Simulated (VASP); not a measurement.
# LaBRh3 (Pm-3m) in VASP: further runs

The runs below take LaBRh3 through single point, with PBEsol.

All numbers are computed with VASP 6.6.1; they aren't measurements. Logs are shortened: lines on timing, memory, paths and dates and some standing lists are left out, and cuts for length are marked.

### Step 1. The cell of the first run

It takes space group Pm-3m (No. 221, cubic). The conventional cell has a = 4.223 Å, b = 4.223 Å, c = 4.223 Å, α = 90.00°, β = 90.00°, γ = 90.00°. Within 3.9 Å of La (site symmetry m-3m) lie 12 Rh at 2.99 Å and 8 B at 3.66 Å. B (site symmetry m-3m) has 6 Rh at 2.11 Å within 2.8 Å. Rh (site symmetry 4/mmm) has 2 B at 2.11 Å within 2.8 Å.

### Step 2. Single point, PBEsol

File INCAR:

```
SYSTEM = LaBRh3
ALGO     = Normal         ! electronic algorithm
EDIFF    = 1E-6           ! SCF threshold, eV
ENCUT    = 500            ! plane-wave cutoff, eV
GGA      = PS             ! functional
GGA_COMPAT= .False.      
ISIF     = 2              ! what is computed and relaxed
ISMEAR   = 0              ! smearing method
LASPH    = .True.         ! aspherical terms in the spheres
LCHARG   = .False.        ! write CHGCAR
LMAXMIX  = 6              ! l up to which the mixer works
LREAL    = .False.        ! projectors in reciprocal space
LWAVE    = .False.        ! write WAVECAR
NBANDS   = 38             ! bands
NELM     = 200            ! most SCF steps
PREC     = Accurate       ! precision mode
SIGMA    = 0.1            ! smearing width, eV
```

File KPOINTS:

```
k-points
0
Gamma
  8 8 8
  0 0 0
```

File POSCAR:

```
LaBRh3
1.0
    4.2234250890      0.0000000000      0.0000000000
    0.0000000000      4.2234250890      0.0000000000
    0.0000000000      0.0000000000      4.2234250890
La B Rh
1 1 3
Direct
    0.0000000000      0.0000000000      0.0000000000
    0.5000000000      0.5000000000      0.5000000000
    0.0000000000      0.5000000000      0.5000000000
    0.5000000000      0.0000000000      0.5000000000
    0.5000000000      0.5000000000      0.0000000000
```

Potentials or basis: VASP PAW PBE potentials, release 64 (La, B, Rh_pv).

On the command line:

```
cat potpaw_PBE.64/La/POTCAR potpaw_PBE.64/B/POTCAR potpaw_PBE.64/Rh_pv/POTCAR > POTCAR
mpirun -np 1 vasp_std > vasp.out
```

OUTCAR:

```text
SYSTEM = LaBRh3
   EDIFF = 1E-6
   ENCUT = 500
   GGA = PS
   ISIF = 2
   ISMEAR = 0
   LASPH = .True.
   LREAL = .False.
   NELM = 200
   PREC = Accurate

 ion  position               nearest neighbor table
   1  0.000  0.000  0.000-   3 2.99   4 2.99   5 2.99   3 2.99   4 2.99   3 2.99   5 2.99   3 2.99
                             4 2.99   5 2.99   4 2.99   5 2.99
   2  0.500  0.500  0.500-   3 2.11   4 2.11   5 2.11   5 2.11   4 2.11   3 2.11
   3  0.000  0.500  0.500-   2 2.11   2 2.11   4 2.99   5 2.99   1 2.99   5 2.99   1 2.99   4 2.99
                             1 2.99   1 2.99   4 2.99   5 2.99   5 2.99   4 2.99
   4  0.500  0.000  0.500-   2 2.11   2 2.11   3 2.99   5 2.99   1 2.99   5 2.99   1 2.99   3 2.99
                             5 2.99   5 2.99   1 2.99   3 2.99   1 2.99   3 2.99
   5  0.500  0.500  0.000-   2 2.11   2 2.11   3 2.99   4 2.99   1 2.99   3 2.99   4 2.99   1 2.99
                             4 2.99   4 2.99   1 2.99   3 2.99   3 2.99   1 2.99

  LATTYP: Found a simple cubic cell.
 ALAT       =     4.2234250890

  Lattice vectors:

 A1 = (   4.2234250890,   0.0000000000,   0.0000000000)
 A2 = (   0.0000000000,   4.2234250890,   0.0000000000)
 A3 = (   0.0000000000,   0.0000000000,   4.2234250890)

Analysis of symmetry for initial positions (statically):
=====================================================================
 Subroutine PRICEL returns:
 Original cell was already a primitive cell.

 Routine SETGRP: Setting up the symmetry group for a
 simple cubic supercell.

 Subroutine GETGRP returns: Found 48 space group operations
 (whereof 48 operations were pure point group operations)
 out of a pool of 48 trial point group operations.

The static configuration has the point symmetry O_h .

Analysis of symmetry for dynamics (positions and initial velocities):
=====================================================================
 Subroutine PRICEL returns:
 Original cell was already a primitive cell.

 Routine SETGRP: Setting up the symmetry group for a
 simple cubic supercell.

 Subroutine GETGRP returns: Found 48 space group operations
 (whereof 48 operations were pure point group operations)
 out of a pool of 48 trial point group operations.

The dynamic configuration has the point symmetry O_h .

 Subroutine INISYM returns: Found 48 space group operations
 (whereof 48 operations are pure point group operations),
 and found     1 'primitive' translations

----------------------------------------------------------------------------------------

                                     Primitive cell

  volume of cell :      75.3346

  direct lattice vectors                    reciprocal lattice vectors
     4.223425089  0.000000000  0.000000000     0.236774651  0.000000000  0.000000000
     0.000000000  4.223425089  0.000000000     0.000000000  0.236774651  0.000000000
     0.000000000  0.000000000  4.223425089     0.000000000  0.000000000  0.236774651

  length of vectors
     4.223425089  4.223425089  4.223425089     0.236774651  0.236774651  0.236774651

  position of ions in fractional coordinates (direct lattice)
     0.000000000  0.000000000  0.000000000
     0.500000000  0.500000000  0.500000000
     0.000000000  0.500000000  0.500000000
     0.500000000  0.000000000  0.500000000
     0.500000000  0.500000000  0.000000000

  ion indices of the primitive-cell ions
   primitive index   ion index
                 1           1
                 2           2
                 3           3
                 4           4
                 5           5

----------------------------------------------------------------------------------------

 KPOINTS: k-points

Automatic generation of k-mesh.
 Grid dimensions read from file:
 generate k-points for:    8    8    8

 Generating k-lattice:

  Cartesian coordinates                     Fractional coordinates (reciprocal lattice)
     0.029596831  0.000000000  0.000000000     0.125000000  0.000000000  0.000000000
     0.000000000  0.029596831  0.000000000     0.000000000  0.125000000  0.000000000
     0.000000000  0.000000000  0.029596831     0.000000000  0.000000000  0.125000000

  Length of vectors
     0.029596831  0.029596831  0.029596831

  Shift w.r.t. Gamma in fractional coordinates (k-lattice)
     0.000000000  0.000000000  0.000000000

 Subroutine IBZKPT returns following result:
 ===========================================

 Found     35 irreducible k-points:

 Following reciprocal coordinates:
            Coordinates               Weight
  0.000000  0.000000  0.000000      1.000000
  0.125000  0.000000  0.000000      6.000000
  0.250000  0.000000  0.000000      6.000000
  0.375000  0.000000  0.000000      6.000000
  0.500000  0.000000  0.000000      3.000000
  0.125000  0.125000  0.000000     12.000000
[... 16 lines left out ...]
  0.375000  0.375000  0.125000     24.000000
  0.500000  0.375000  0.125000     24.000000
 [... further k-points ...]
   k-points           NKPTS =     35   k-points in BZ     NKDIM =     35   number of bands    NBANDS=     38
   number of dos      NEDOS =    301   number of ions     NIONS =      5
   total plane-waves  NPLWV =  32768
   dimension x,y,z NGX =    32 NGY =   32 NGZ =   32
   dimension x,y,z NGXF=    64 NGYF=   64 NGZF=   64
   ions per type =               1   1   3
   NGX,Y,Z   is equivalent  to a cutoff of  12.60, 12.60, 12.60 a.u.
   NGXF,Y,Z  is equivalent  to a cutoff of  25.19, 25.19, 25.19 a.u.
 SYSTEM =  LaBRh3
   PREC   = accura    normal or accurate (medium, high low for compatibility)
   ISTART =      0    job   : 0-new  1-cont  2-samecut
   ICHARG =      2    charge: 1-file 2-atom 10-const
   ISPIN  =      1    spin polarized calculation?
   LNONCOLLINEAR =      F non collinear calculations
   LSORBIT =      F    spin-orbit coupling
   LASPH  =      T    aspherical Exc in radial PAW
   ENCUT  =  500.0 eV  36.75 Ry    6.06 a.u.   7.70  7.70  7.70*2*pi/ulx,y,z
   NELM   =    200;   NELMIN=  2; NELMDL= -5     # of ELM steps
   EDIFF  = 0.1E-05   stopping-criterion for ELM
   LREAL  =      F    real-space projection
   EDIFFG = 0.1E-04   stopping-criterion for IOM
   NSW    =      0    number of steps for IOM
   IBRION =     -1    ionic relax: 0-MD 1-quasi-New 2-CG
   NFREE  =      0    steps in history (QN), initial steepest desc. (CG)
   ISIF   =      2    stress and relaxation
   ISYM   =      2    0-nonsym 1-usesym 2-fastsym
   POTIM  = 0.5000    time-step for ionic-motion
   TEBEG  =    0.0;   TEEND  =   0.0 temperature during run
   PSTRESS=    0.0 pullay stress
   NELECT =      59.0000    total number of electrons
   NUPDOWN=      -1.0000    fix difference up-down
   EMIN   =  10.00;   EMAX   =-10.00  energy-range for DOS
   EFERMI =   0.00;   METHOD = LEGACY
   ISMEAR =     0;   SIGMA  =   0.10  broadening in eV -4-tet -1-fermi 0-gaus
   EFERMI_NEDOS =   21; number of points for ismear=-14 and -15
   IALGO  =     38    algorithm
   IMIX   =      4    mixing-type and parameters
     AMIX     =   0.40;   BMIX     =  1.00
     AMIX_MAG =   1.60;   BMIX_MAG =  1.00
  volume/ion in A,a.u.               =      15.07       101.68
  Fermi-wavevector in a.u.,A,eV,Ry     =   1.509017  2.851628 30.982253  2.277131
  Thomas-Fermi vector in A             =   2.619395
   LORBIT       =      0    0 simple, 1 ext, 2 COOP (PROOUT), +10 PAW based schemes
   GGA     = PS    functional components
   LHFCALC =     F    Hartree Fock is set to
   AEXX    =    0.0000 exact exchange contribution
   IVDW    =     0    specifies the selected vdW correction
   LEPSILON=     F    determine dielectric tensor
   LRPA    =     F    only Hartree local field effects (RPA)
 non-spin polarized calculation
 Gauss-broadening in eV      SIGMA  =   0.10
  energy-cutoff  :      500.00
  volume of cell :       75.33
 maximum number of plane-waves:      1936
 NGX is ok and might be reduce to    32
   NGX = 15   NGY = 15   NGZ = 15

 number of electron      58.9999956 magnetization

 Free energy of the ion-electron system (eV)
  ---------------------------------------------------
  ext. energy  EPLUGINS =         0.00000000
  ---------------------------------------------------
  free energy    TOTEN  =       -40.20908437 eV

  energy without entropy =      -40.18663041  energy(sigma->0) =      -40.19785739

 E-fermi :  10.4408     XC(G=0): -12.8555

 val. band max:       10.4340910024   @ k =   0.1250   0.1250   0.0000
 cond. band min:      10.4561067878   @ k =   0.2500   0.1250   0.0000
 fundamental gap:      0.0220157854
 Fermi energy:        10.4408029709

 k-point     1 :       0.0000    0.0000    0.0000
  band No.  band energies     occupation
      1     -35.7892      2.00000
      2     -35.7892      2.00000
      3     -35.7892      2.00000
      4     -35.3376      2.00000
      5     -35.3376      2.00000
      6     -35.3376      2.00000
[... 30 lines left out ...]
     37      14.3712      0.00000
     38      14.3762      0.00000

 k-point     2 :       0.1250    0.0000    0.0000
  band No.  band energies     occupation
      1     -35.7879      2.00000
      2     -35.7879      2.00000
      3     -35.7865      2.00000
      4     -35.3408      2.00000
      5     -35.3380      2.00000
      6     -35.3380      2.00000
[... 30 lines left out ...]
     37      14.2739      0.00000
     38      14.3825      0.00000

 k-point     3 :       0.2500    0.0000    0.0000
  band No.  band energies     occupation
      1     -35.7846      2.00000
      2     -35.7846      2.00000
      3     -35.7799      2.00000
      4     -35.3487      2.00000
      5     -35.3395      2.00000
      6     -35.3395      2.00000
[... 30 lines left out ...]
     37      14.3090      0.00000
[... 781 lines left out ...]
 k-point    23 :       0.3750    0.3750    0.1250
  band No.  band energies     occupation
      1     -35.8607      2.00000
      2     -35.7536      2.00000
      3     -35.7007      2.00000
      4     -35.4095      2.00000
      5     -35.3694      2.00000
      6     -35.3686      2.00000
[... 30 lines left out ...]
     37      14.2940      0.00000
     38      14.3784      0.00000

 k-point    24 :       0.5000    0.3750    0.1250
  band No.  band energies     occupation
      1     -35.8659      2.00000
      2     -35.7522      2.00000
      3     -35.6938      2.00000
      4     -35.4150      2.00000
      5     -35.3726      2.00000
      6     -35.3690      2.00000
[... 30 lines left out ...]
     37      14.2998      0.00000
     38      14.3936      0.00000

 [... further k-points ...]

------------------------ aborting loop because EDIFF is reached ----------------------------------------

  FORCE on cell =-STRESS in cart. coord.  units (eV):
  Direction    XX          YY          ZZ          XY          YZ          ZX
  --------------------------------------------------------------------------------------
  -------------------------------------------------------------------------------------
  Total        0.0234971      0.0234971      0.0234971     -0.0000000      0.0000000     -0.0000000
  in kB        0.4997245      0.4997245      0.4997245     -0.0000000      0.0000000     -0.0000000
  external PRESSURE =       0.4997245 kB  Pullay stress =       0.0000000 kB

 VOLUME and BASIS-vectors are now :
 -----------------------------------------------------------------------------
  energy-cutoff  :      500.00
  volume of cell :       75.33
      direct lattice vectors                 reciprocal lattice vectors
     4.223425089  0.000000000  0.000000000     0.236774651  0.000000000  0.000000000
     0.000000000  4.223425089  0.000000000     0.000000000  0.236774651  0.000000000
     0.000000000  0.000000000  4.223425089     0.000000000  0.000000000  0.236774651

 POSITION                                       TOTAL-FORCE (eV/Angst)
 -----------------------------------------------------------------------------------
      0.00000      0.00000      0.00000         0.000000      0.000000      0.000000
      2.11171      2.11171      2.11171         0.000000      0.000000      0.000000
      0.00000      2.11171      2.11171         0.000000      0.000000      0.000000
      2.11171      0.00000      2.11171         0.000000      0.000000      0.000000
      2.11171      2.11171      0.00000         0.000000      0.000000      0.000000
 -----------------------------------------------------------------------------------
    total drift:                                0.000000     -0.000000     -0.000000

  FREE ENERGIE OF THE ION-ELECTRON SYSTEM (eV)
  ---------------------------------------------------
  free  energy   TOTEN  =       -40.2090843722 eV

  energy  without entropy=      -40.1866304133  energy(sigma->0) =      -40.19785739
```

Run time: 80 s. Hardware: 1 thread of Intel Xeon (Emerald Rapids), shared host; peak memory 0.24 GiB.

Results:

* Free energy: -40.2091 eV
* Pressure: 0.0 GPa
* Band gap on the k mesh: zero (an odd number of electrons rules out a gap without spin polarisation)

Caveat: the PAW data sets were made with another functional, which shifts forces and pressure a little; spin-orbit coupling is left out, which moves the levels of the heavy elements.

### Step 3. Single point, PBEsol, collinear spin, ferromagnetic start

This run uses another cell than the first one, of 15.27 Å³/atom.

File INCAR:

```
PREC     = Accurate       # precision mode
ENCUT    = 500            # plane-wave cutoff, eV
EDIFF    = 1E-6           # SCF threshold, eV
ISMEAR   = 0              # smearing method
SIGMA    = 0.1            # smearing width, eV
LREAL    = False          # projectors in reciprocal space
LASPH    = True           # aspherical terms in the spheres
NELM     = 200            # most SCF steps
ALGO     = Normal         # electronic algorithm
ISIF     = 2              # what is computed and relaxed
LWAVE    = False          # write WAVECAR
LCHARG   = True           # write CHGCAR
ISPIN    = 2              # spin polarisation
MAGMOM   = 0 0 1 1 1      # initial moments
LORBIT   = 11             # projections on sites
LMAXMIX  = 6              # l up to which the mixer works
GGA      = PS             # functional
LELF     = True           # ELF
LVHAR    = True         
NBANDS   = 42             # bands
GGA_COMPAT= False
```

File KPOINTS:

```
Automatic mesh
0
Gamma
  4 4 4
```

POSCAR: that of step 2 with these lines changed.

```diff
@@ -2,5 +2,5 @@
 1.0
-    4.2234250890      0.0000000000      0.0000000000
-    0.0000000000      4.2234250890      0.0000000000
-    0.0000000000      0.0000000000      4.2234250890
+    4.2420000000      0.0000000000      0.0000000000
+    0.0000000000      4.2420000000      0.0000000000
+    0.0000000000      0.0000000000      4.2420000000
 La B Rh
```

Potentials or basis: VASP PAW PBE potentials, release 64 (La, B, Rh_pv).

On the command line:

```
cat potpaw_PBE.64/La/POTCAR potpaw_PBE.64/B/POTCAR potpaw_PBE.64/Rh_pv/POTCAR > POTCAR
mpirun -np 1 vasp_std > vasp.out
```

Wall time 67 s (1 thread of Intel Xeon (Emerald Rapids), shared host); peak memory 0.23 GiB.

The run converged. Its results:

* Free energy: -40.2359 eV
* Pressure: -2.3 GPa
* Net moment: 0.00 μB per cell
* Valence electrons inside the program's atomic spheres: La 8.76; B 1.84; Rh 13.89

Levels at points of the mesh, in eV from the Fermi level:
Spin up:
```csv
k point,band 27,band 28,band 29,band 30,band 31,band 32
"(0.00, 0.00, 0.00)",-0.47,-0.47,0.28,0.29,0.29,0.29
"(0.50, 0.00, 0.00)",-1.02,-0.89,-0.69,0.29,1.81,1.81
"(0.50, 0.50, 0.00)",-1.31,-1.04,-1.02,-0.33,1.74,1.74
"(0.50, 0.50, 0.50)",0.13,0.13,0.13,2.13,2.13,2.13
```
Spin down:
```
           k point  band 26  band 27  band 28  band 29  band 30  band 31  band 32  band 33
(0.00, 0.00, 0.00)    -0.47    -0.47    -0.47     0.28     0.29     0.29     0.29     3.62
(0.50, 0.00, 0.00)    -1.02    -1.02    -0.89    -0.69     0.29     1.81     1.81     3.37
(0.50, 0.50, 0.00)    -1.49    -1.31    -1.04    -1.02    -0.33     1.74     1.74     3.41
(0.50, 0.50, 0.50)    -1.24     0.13     0.13     0.13     2.13     2.13     2.13     2.89
```

Caveat: the k points lie up to 0.37 Å⁻¹ apart; the PAW data sets were made with another functional, which shifts forces and pressure a little; spin-orbit coupling is left out, which moves the levels of the heavy elements.

The gap in the log of VASP goes by the Fermi energy; the results here count the filled bands.